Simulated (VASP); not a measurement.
# TiW (Cmmm) in VASP: notebook, part 2 of 2

VASP 6.6.1. The steps go on from the part before.

### Step 3. Single point, PBEsol, collinear spin

Input file INCAR:

```
PREC = Accurate ; ENCUT = 520
EDIFF = 1E-7 ; ISMEAR = -1
SIGMA = 0.08 ; LREAL = False
LASPH = True ; NELM = 150
ALGO = Normal ; ISIF = 2
LWAVE = False ; LCHARG = True
ISPIN = 2 ; MAGMOM = 0.4 0.4
LORBIT = 11 ; NUPDOWN = 0.8
LMAXMIX = 4 ; GGA = PS
LELF = True ; LVHAR = True
NBANDS = 24
```

Input file KPOINTS:

```
Automatic mesh
0
Gamma
  15 15 9
```

Input file POSCAR:

```
TiW
1.0
    1.5937252200     -2.2546343387      0.0000000000
    1.5937252200      2.2546343387      0.0000000000
    0.0000000000      0.0000000000      4.4681168022
Ti W
1 1
Direct
    0.0000000000      0.0000000000      0.0000000000
    0.5000000000      0.5000000000      0.5000000000
```

Potentials or basis: VASP PAW PBE potentials, release 64 (Ti_sv, W_sv).

The run is started by

```sh
$ cat potpaw_PBE.64/Ti_sv/POTCAR potpaw_PBE.64/W_sv/POTCAR > POTCAR
$ mpirun -np 1 vasp_std > vasp.out
```

OUTCAR:

```text
PREC = Accurate
   ENCUT = 520
   EDIFF = 1E-7
   ISMEAR = -1
   LREAL = False
   LASPH = True
   NELM = 150
   ISIF = 2
   ISPIN = 2
   LORBIT = 11
   NUPDOWN = 0.8
   GGA = PS

 ion  position               nearest neighbor table
   1  0.000  0.000  0.000-   2 2.74   2 2.74   2 2.74   2 2.74   2 3.17   2 3.17   2 3.17   2 3.17

   2  0.500  0.500  0.500-   1 2.74   1 2.74   1 2.74   1 2.74   1 3.17   1 3.17   1 3.17   1 3.17

  LATTYP: Found a base centered orthorhombic cell.
 ALAT       =     3.1874504400
 B/A-ratio  =     1.4146945222
 C/A-ratio  =     1.4017839293

  Lattice vectors:

 A1 = (   1.5937252200,  -2.2546343387,   0.0000000000)
 A2 = (   1.5937252200,   2.2546343387,   0.0000000000)
 A3 = (   0.0000000000,   0.0000000000,   4.4681168022)

Analysis of symmetry for initial positions (statically):
=====================================================================
 Subroutine PRICEL returns:
 Original cell was already a primitive cell.

 Routine SETGRP: Setting up the symmetry group for a
 base centered orthorhombic supercell.

 Subroutine GETGRP returns: Found  8 space group operations
 (whereof  8 operations were pure point group operations)
 out of a pool of  8 trial point group operations.

The static configuration has the point symmetry D_2h.

Analysis of symmetry for dynamics (positions and initial velocities):
=====================================================================
 Subroutine PRICEL returns:
 Original cell was already a primitive cell.

 Routine SETGRP: Setting up the symmetry group for a
 base centered orthorhombic supercell.

 Subroutine GETGRP returns: Found  8 space group operations
 (whereof  8 operations were pure point group operations)
 out of a pool of  8 trial point group operations.

The dynamic configuration has the point symmetry D_2h.

Analysis of structural, dynamic, and magnetic symmetry:
=====================================================================
 Subroutine PRICEL returns:
 Original cell was already a primitive cell.

 Routine SETGRP: Setting up the symmetry group for a
 base centered orthorhombic supercell.

 Subroutine GETGRP returns: Found  8 space group operations
 (whereof  8 operations were pure point group operations)
 out of a pool of  8 trial point group operations.

The overall configuration has the point symmetry D_2h.

 Subroutine INISYM returns: Found  8 space group operations
 (whereof  8 operations are pure point group operations),
 and found     1 'primitive' translations

----------------------------------------------------------------------------------------

                                     Primitive cell

  volume of cell :      32.1103

  direct lattice vectors                    reciprocal lattice vectors
     1.593725220 -2.254634339  0.000000000     0.313730368 -0.221765451  0.000000000
     1.593725220  2.254634339  0.000000000     0.313730368  0.221765451  0.000000000
     0.000000000  0.000000000  4.468116802     0.000000000  0.000000000  0.223807936

  length of vectors
     2.761038949  2.761038949  4.468116802     0.384196120  0.384196120  0.223807936

  position of ions in fractional coordinates (direct lattice)
     0.000000000  0.000000000  0.000000000
[... 69 lines left out ...]
   PREC   = accura    normal or accurate (medium, high low for compatibility)
   ISTART =      0    job   : 0-new  1-cont  2-samecut
   ICHARG =      2    charge: 1-file 2-atom 10-const
   ISPIN  =      2    spin polarized calculation?
   LNONCOLLINEAR =      F non collinear calculations
   LSORBIT =      F    spin-orbit coupling
   LASPH  =      T    aspherical Exc in radial PAW
   ENCUT  =  520.0 eV  38.22 Ry    6.18 a.u.   5.13  5.13  8.31*2*pi/ulx,y,z
   NELM   =    150;   NELMIN=  2; NELMDL= -5     # of ELM steps
   EDIFF  = 0.1E-06   stopping-criterion for ELM
   LREAL  =      F    real-space projection
   EDIFFG = 0.1E-05   stopping-criterion for IOM
   NSW    =      0    number of steps for IOM
   IBRION =     -1    ionic relax: 0-MD 1-quasi-New 2-CG
   NFREE  =      0    steps in history (QN), initial steepest desc. (CG)
   ISIF   =      2    stress and relaxation
   ISYM   =      2    0-nonsym 1-usesym 2-fastsym
   POTIM  = 0.5000    time-step for ionic-motion
   TEBEG  =    0.0;   TEEND  =   0.0 temperature during run
   PSTRESS=    0.0 pullay stress
   NELECT =      26.0000    total number of electrons
   NUPDOWN=       0.8000    fix difference up-down
   EMIN   =  10.00;   EMAX   =-10.00  energy-range for DOS
   EFERMI =   0.00;   METHOD = LEGACY
   ISMEAR =    -1;   SIGMA  =   0.08  broadening in eV -4-tet -1-fermi 0-gaus
   EFERMI_NEDOS =   21; number of points for ismear=-14 and -15
   IALGO  =     38    algorithm
   IMIX   =      4    mixing-type and parameters
     AMIX     =   0.40;   BMIX     =  1.00
     AMIX_MAG =   1.60;   BMIX_MAG =  1.00
  volume/ion in A,a.u.               =      16.06       108.35
  Fermi-wavevector in a.u.,A,eV,Ry     =   1.525871  2.883479 31.678219  2.328283
  Thomas-Fermi vector in A             =   2.633982
   LORBIT       =     11    0 simple, 1 ext, 2 COOP (PROOUT), +10 PAW based schemes
   GGA     = PS    functional components
   LHFCALC =     F    Hartree Fock is set to
   AEXX    =    0.0000 exact exchange contribution
   IVDW    =     0    specifies the selected vdW correction
   LEPSILON=     F    determine dielectric tensor
   LRPA    =     F    only Hartree local field effects (RPA)
 spin polarized calculation
  energy-cutoff  :      520.00
  volume of cell :       32.11
 maximum number of plane-waves:       878
 NGX is ok and might be reduce to    24
   NGX = 11   NGY = 11   NGZ = 17

 number of electron      25.9999999 magnetization       0.8000000

 Free energy of the ion-electron system (eV)
  ---------------------------------------------------
  ext. energy  EPLUGINS =         0.00000000
  ---------------------------------------------------
  free energy    TOTEN  =       -22.16367659 eV

  energy without entropy =      -22.11395768  energy(sigma->0) =      -22.13881714

 E-fermi :   9.4101     XC(G=0): -12.8618

 val. band max:        9.6639543750   @ k =   0.4667   0.2667   0.3333
 cond. band min:       9.4101061072   @ k =  -0.4000   0.0667   0.4444
 fundamental gap:     -0.2538482678
 Fermi energy:         9.6643222969

 spin component 1

 k-point     1 :       0.0000    0.0000    0.0000
  band No.  band energies     occupation
      1     -63.8083      1.00000
      2     -46.7117      1.00000
      3     -28.1156      1.00000
      4     -27.6776      1.00000
      5     -27.4748      1.00000
      6     -22.9664      1.00000
[... 637 lines left out ...]
     23      22.7656      0.00000
     24      26.7858      0.00000

 [... further k-points ...]

 spin component 2

 k-point     1 :       0.0000    0.0000    0.0000
  band No.  band energies     occupation
      1     -63.7662      1.00000
      2     -46.3022      1.00000
      3     -28.0489      1.00000
      4     -27.6241      1.00000
      5     -27.4314      1.00000
      6     -22.5941      1.00000
[... 637 lines left out ...]
     23      23.0661      0.00000
     24      27.0225      0.00000

 [... further k-points ...]

------------------------ aborting loop because EDIFF is reached ----------------------------------------

  FORCE on cell =-STRESS in cart. coord.  units (eV):
  Direction    XX          YY          ZZ          XY          YZ          ZX
  --------------------------------------------------------------------------------------
  -------------------------------------------------------------------------------------
  Total       -1.0026552     -0.9026550     -0.6725184      0.0000000      0.0000000      0.0000000
  in kB      -50.0285752    -45.0389527    -33.5560360      0.0000000      0.0000000      0.0000000
  external PRESSURE =     -42.8745213 kB  Pullay stress =       0.0000000 kB

 VOLUME and BASIS-vectors are now :
 -----------------------------------------------------------------------------
  energy-cutoff  :      520.00
  volume of cell :       32.11
      direct lattice vectors                 reciprocal lattice vectors
     1.593725220 -2.254634339  0.000000000     0.313730368 -0.221765451  0.000000000
     1.593725220  2.254634339  0.000000000     0.313730368  0.221765451  0.000000000
     0.000000000  0.000000000  4.468116802     0.000000000  0.000000000  0.223807936

 POSITION                                       TOTAL-FORCE (eV/Angst)
 -----------------------------------------------------------------------------------
      0.00000      0.00000      0.00000         0.000000      0.000000      0.000000
      1.59373      0.00000      2.23406        -0.000000      0.000000      0.000000
 -----------------------------------------------------------------------------------
    total drift:                                0.000000      0.000000     -0.000000

  FREE ENERGIE OF THE ION-ELECTRON SYSTEM (eV)
  ---------------------------------------------------
  free  energy   TOTEN  =       -22.1636765930 eV

  energy  without entropy=      -22.1139576774  energy(sigma->0) =      -22.13881714

 total charge

# of ion       s       p       d       tot
------------------------------------------
    1        2.243   6.166   1.964  10.373
    2        2.421   6.263   3.379  12.063
--------------------------------------------------
tot          4.664  12.429   5.343  22.435

 magnetization (x)

# of ion       s       p       d       tot
------------------------------------------
    1        0.008   0.031   0.434   0.473
    2       -0.001   0.029   0.078   0.107
--------------------------------------------------
tot          0.008   0.060   0.512   0.580
```

OSZICAR:

```text
N       E                     dE             d eps       ncg     rms          rms(c)
DAV:   1     0.277295106568E+03    0.27730E+03   -0.13656E+04 30840   0.129E+03
DAV:   2    -0.102003211315E+02   -0.28750E+03   -0.27718E+03 32968   0.405E+02
DAV:   3    -0.237034025118E+02   -0.13503E+02   -0.13307E+02 41040   0.869E+01
DAV:   4    -0.240057467300E+02   -0.30234E+00   -0.30194E+00 34440   0.115E+01
DAV:   5    -0.240130616838E+02   -0.73150E-02   -0.73147E-02 36528   0.158E+00    0.218E+01
DAV:   6    -0.228883819873E+02    0.11247E+01   -0.78812E+00 35160   0.212E+01    0.102E+01
DAV:   7    -0.226320308423E+02    0.25635E+00   -0.93336E+00 36888   0.162E+01    0.554E+00
DAV:   8    -0.221585328710E+02    0.47350E+00   -0.18110E+00 36424   0.760E+00    0.122E+00
DAV:   9    -0.221619747667E+02   -0.34419E-02   -0.54172E-02 33216   0.145E+00    0.947E-01
DAV:  10    -0.221630809022E+02   -0.11061E-02   -0.48251E-03 38232   0.539E-01    0.413E-01
DAV:  11    -0.221636232927E+02   -0.54239E-03   -0.23361E-03 32656   0.367E-01    0.904E-02
DAV:  12    -0.221636730817E+02   -0.49789E-04   -0.29028E-04 43248   0.119E-01    0.395E-02
DAV:  13    -0.221636806023E+02   -0.75206E-05   -0.26014E-05 33472   0.325E-02    0.181E-02
DAV:  14    -0.221636781749E+02    0.24274E-05   -0.51459E-06 36392   0.139E-02    0.883E-03
DAV:  15    -0.221636766233E+02    0.15516E-05   -0.18595E-06 33728   0.826E-03    0.268E-03
DAV:  16    -0.221636765930E+02    0.30293E-07   -0.11068E-07 22928   0.264E-03
   1 F= -.22163677E+02 E0= -.22138817E+02  d E =-.497189E-01  mag=     0.8000
```

stdout:

```text
POSCAR found type information on POSCAR TiW
 POSCAR found :  2 types and       2 ions
 scaLAPACK will be used
 -----------------------------------------------------------------------------
|                                                                             |
|                                                                             |
|     You enforced a specific xc type in the INCAR file but a different       |
|     I HOPE YOU KNOW WHAT YOU ARE DOING!                                     |
|                                                                             |
 -----------------------------------------------------------------------------

 LDA part: xc-table for (Slater+PW92), standard interpolation
 POSCAR, INCAR and KPOINTS ok, starting setup
 FFT: planning ... GRIDC
 FFT: planning ... GRID_SOFT
 FFT: planning ... GRID
 WAVECAR not read
 entering main loop
```

Run time: 20 min. Hardware: 1 thread of Intel Xeon 8259CL, shared host; peak memory 0.43 GiB.

What came out:

```
Free energy                                           : -22.1637 eV
Pressure                                              : -4.3 GPa
Net moment                                            : 0.80 μB per cell
Site moments                                          : Ti +0.47; W +0.11 μB
Valence electrons inside the program's atomic spheres : Ti 10.37; W 12.06
```

Caveat: the cell stands under tension; the PAW data sets were made with another functional, which shifts forces and pressure a little; spin-orbit coupling is left out, which moves the levels of the heavy elements; the total moment is fixed, so each spin has its own Fermi level and the state may be an excited one.

### Step 4. Single point, PBEsol, collinear spin

Input file INCAR:

```
  PREC = Accurate
  ENCUT = 520
  EDIFF = 1E-6
  ISMEAR = -1
  SIGMA = 0.08
  LREAL = False
  LASPH = True
  NELM = 150
  ALGO = Normal
  ISIF = 2
  LWAVE = False
  LCHARG = True
  ISPIN = 2
  MAGMOM = 0.2 0.2
  LORBIT = 11
  NUPDOWN = 0.4
  LMAXMIX = 4
  GGA = PS
  LELF = True
  LVHAR = True
  NBANDS = 24
```

Input file KPOINTS:

```
regular mesh
0
Gamma
  15 15 9
```

POSCAR is that of step 3.

Potentials or basis: VASP PAW PBE potentials, release 64 (Ti_sv, W_sv).

The run is started by

```sh
$ cat potpaw_PBE.64/Ti_sv/POTCAR potpaw_PBE.64/W_sv/POTCAR > POTCAR
$ mpirun -np 1 vasp_std > vasp.out
```

OUTCAR:

```text
PREC = Accurate
   ENCUT = 520
   EDIFF = 1E-6
   ISMEAR = -1
   LREAL = False
   LASPH = True
   NELM = 150
   ISIF = 2
   ISPIN = 2
   LORBIT = 11
   NUPDOWN = 0.4
   GGA = PS

 ion  position               nearest neighbor table
   1  0.000  0.000  0.000-   2 2.74   2 2.74   2 2.74   2 2.74   2 3.17   2 3.17   2 3.17   2 3.17

   2  0.500  0.500  0.500-   1 2.74   1 2.74   1 2.74   1 2.74   1 3.17   1 3.17   1 3.17   1 3.17

  LATTYP: Found a base centered orthorhombic cell.
[... 1517 lines left out ...]
  external PRESSURE =     -47.8231682 kB  Pullay stress =       0.0000000 kB

 VOLUME and BASIS-vectors are now :
 -----------------------------------------------------------------------------
  energy-cutoff  :      520.00
  volume of cell :       32.11
      direct lattice vectors                 reciprocal lattice vectors
     1.593725220 -2.254634339  0.000000000     0.313730368 -0.221765451  0.000000000
     1.593725220  2.254634339  0.000000000     0.313730368  0.221765451  0.000000000
     0.000000000  0.000000000  4.468116802     0.000000000  0.000000000  0.223807936

 POSITION                                       TOTAL-FORCE (eV/Angst)
 -----------------------------------------------------------------------------------
      0.00000      0.00000      0.00000         0.000000      0.000000      0.000000
      1.59373      0.00000      2.23406        -0.000000      0.000000      0.000000
 -----------------------------------------------------------------------------------
    total drift:                                0.000000      0.000000     -0.000000

  FREE ENERGIE OF THE ION-ELECTRON SYSTEM (eV)
  ---------------------------------------------------
  free  energy   TOTEN  =       -22.1991516030 eV

  energy  without entropy=      -22.1438944618  energy(sigma->0) =      -22.17152303

 total charge

# of ion       s       p       d       tot
------------------------------------------
    1        2.243   6.166   1.961  10.370
    2        2.421   6.262   3.379  12.063
--------------------------------------------------
tot          4.664  12.428   5.341  22.433

 magnetization (x)

# of ion       s       p       d       tot
------------------------------------------
    1        0.004   0.016   0.222   0.242
    2       -0.001   0.015   0.033   0.047
--------------------------------------------------
tot          0.004   0.030   0.255   0.289
```

OSZICAR:

```text
N       E                     dE             d eps       ncg     rms          rms(c)
DAV:   1     0.277066939499E+03    0.27707E+03   -0.13657E+04 30840   0.129E+03
DAV:   2    -0.102958776874E+02   -0.28736E+03   -0.27714E+03 33000   0.405E+02
DAV:   3    -0.237969249514E+02   -0.13501E+02   -0.13304E+02 41064   0.869E+01
DAV:   4    -0.240978408385E+02   -0.30092E+00   -0.30054E+00 34456   0.115E+01
DAV:   5    -0.241050513305E+02   -0.72105E-02   -0.72102E-02 36528   0.157E+00    0.218E+01
DAV:   6    -0.229985705410E+02    0.11065E+01   -0.84599E+00 35280   0.215E+01    0.103E+01
DAV:   7    -0.226919159720E+02    0.30665E+00   -0.10238E+01 36792   0.167E+01    0.569E+00
DAV:   8    -0.221955516729E+02    0.49636E+00   -0.17991E+00 36352   0.763E+00    0.112E+00
DAV:   9    -0.221981997170E+02   -0.26480E-02   -0.58487E-02 33560   0.145E+00    0.870E-01
DAV:  10    -0.221987859065E+02   -0.58619E-03   -0.53453E-03 37824   0.611E-01    0.389E-01
DAV:  11    -0.221991561364E+02   -0.37023E-03   -0.17961E-03 33232   0.312E-01    0.795E-02
DAV:  12    -0.221991559060E+02    0.23037E-06   -0.24402E-04 44176   0.139E-01    0.416E-02
DAV:  13    -0.221991572049E+02   -0.12989E-05   -0.21223E-05 33096   0.298E-02    0.201E-02
DAV:  14    -0.221991528260E+02    0.43790E-05   -0.75365E-06 35400   0.162E-02    0.724E-03
DAV:  15    -0.221991515628E+02    0.12632E-05   -0.13477E-06 21744   0.713E-03    0.310E-03
DAV:  16    -0.221991516030E+02   -0.40194E-07   -0.23797E-07 16704   0.411E-03
   1 F= -.22199152E+02 E0= -.22171523E+02  d E =-.552571E-01  mag=     0.4000
```

stdout:

```text
POSCAR found type information on POSCAR TiW
 POSCAR found :  2 types and       2 ions
 scaLAPACK will be used
 -----------------------------------------------------------------------------
|                                                                             |
|                                                                             |
|     You enforced a specific xc type in the INCAR file but a different       |
|     I HOPE YOU KNOW WHAT YOU ARE DOING!                                     |
|                                                                             |
 -----------------------------------------------------------------------------

 LDA part: xc-table for (Slater+PW92), standard interpolation
 POSCAR, INCAR and KPOINTS ok, starting setup
 FFT: planning ... GRIDC
 FFT: planning ... GRID_SOFT
 FFT: planning ... GRID
 WAVECAR not read
 entering main loop
```

Run time: 12 min. Hardware: 1 thread of Intel Xeon 8259CL, shared host; peak memory 0.47 GiB.

Results:

```yaml
Free_energy: -22.1992 eV
Pressure: -4.8 GPa
Net_moment: 0.40 μB per cell
Site_moments: Ti +0.24; W +0.05 μB
Valence_electrons_inside_the_program's_atomic_spheres: Ti 10.37; W 12.06
```

Caveat: the cell stands under tension; the PAW data sets were made with another functional, which shifts forces and pressure a little; spin-orbit coupling is left out, which moves the levels of the heavy elements; the total moment is fixed, so each spin has its own Fermi level and the state may be an excited one.

### Step 5. The runs side by side

| fixed moment (μB) | pressure (GPa) | moment (μB) |
| --- | --- | --- |
| 2.4 | 2.1 | 2.40 |
| 0.8 | -4.3 | 0.80 |
| 0.4 | -4.8 | 0.40 |

Alike in all rows: task single point; level PBEsol; potentials or basis VASP PAW PBE potentials, release 64 (Ti_sv, W_sv); spin collinear; cell as given; k mesh 15 × 15 × 9; cutoff (eV) 520; smearing fermi-dirac 0.08 eV.

Caveats: the PAW data sets were made with another functional, which shifts forces and pressure a little; spin-orbit coupling is left out, which moves the levels of the heavy elements; the total moment is fixed, so each spin has its own Fermi level and the state may be an excited one; the cell stands under tension (at least some runs); the stress differs along the axes, from -3 to 7 GPa (at least some runs).

Total energies depend on the potentials used, so only differences within one code and one set of settings carry meaning.
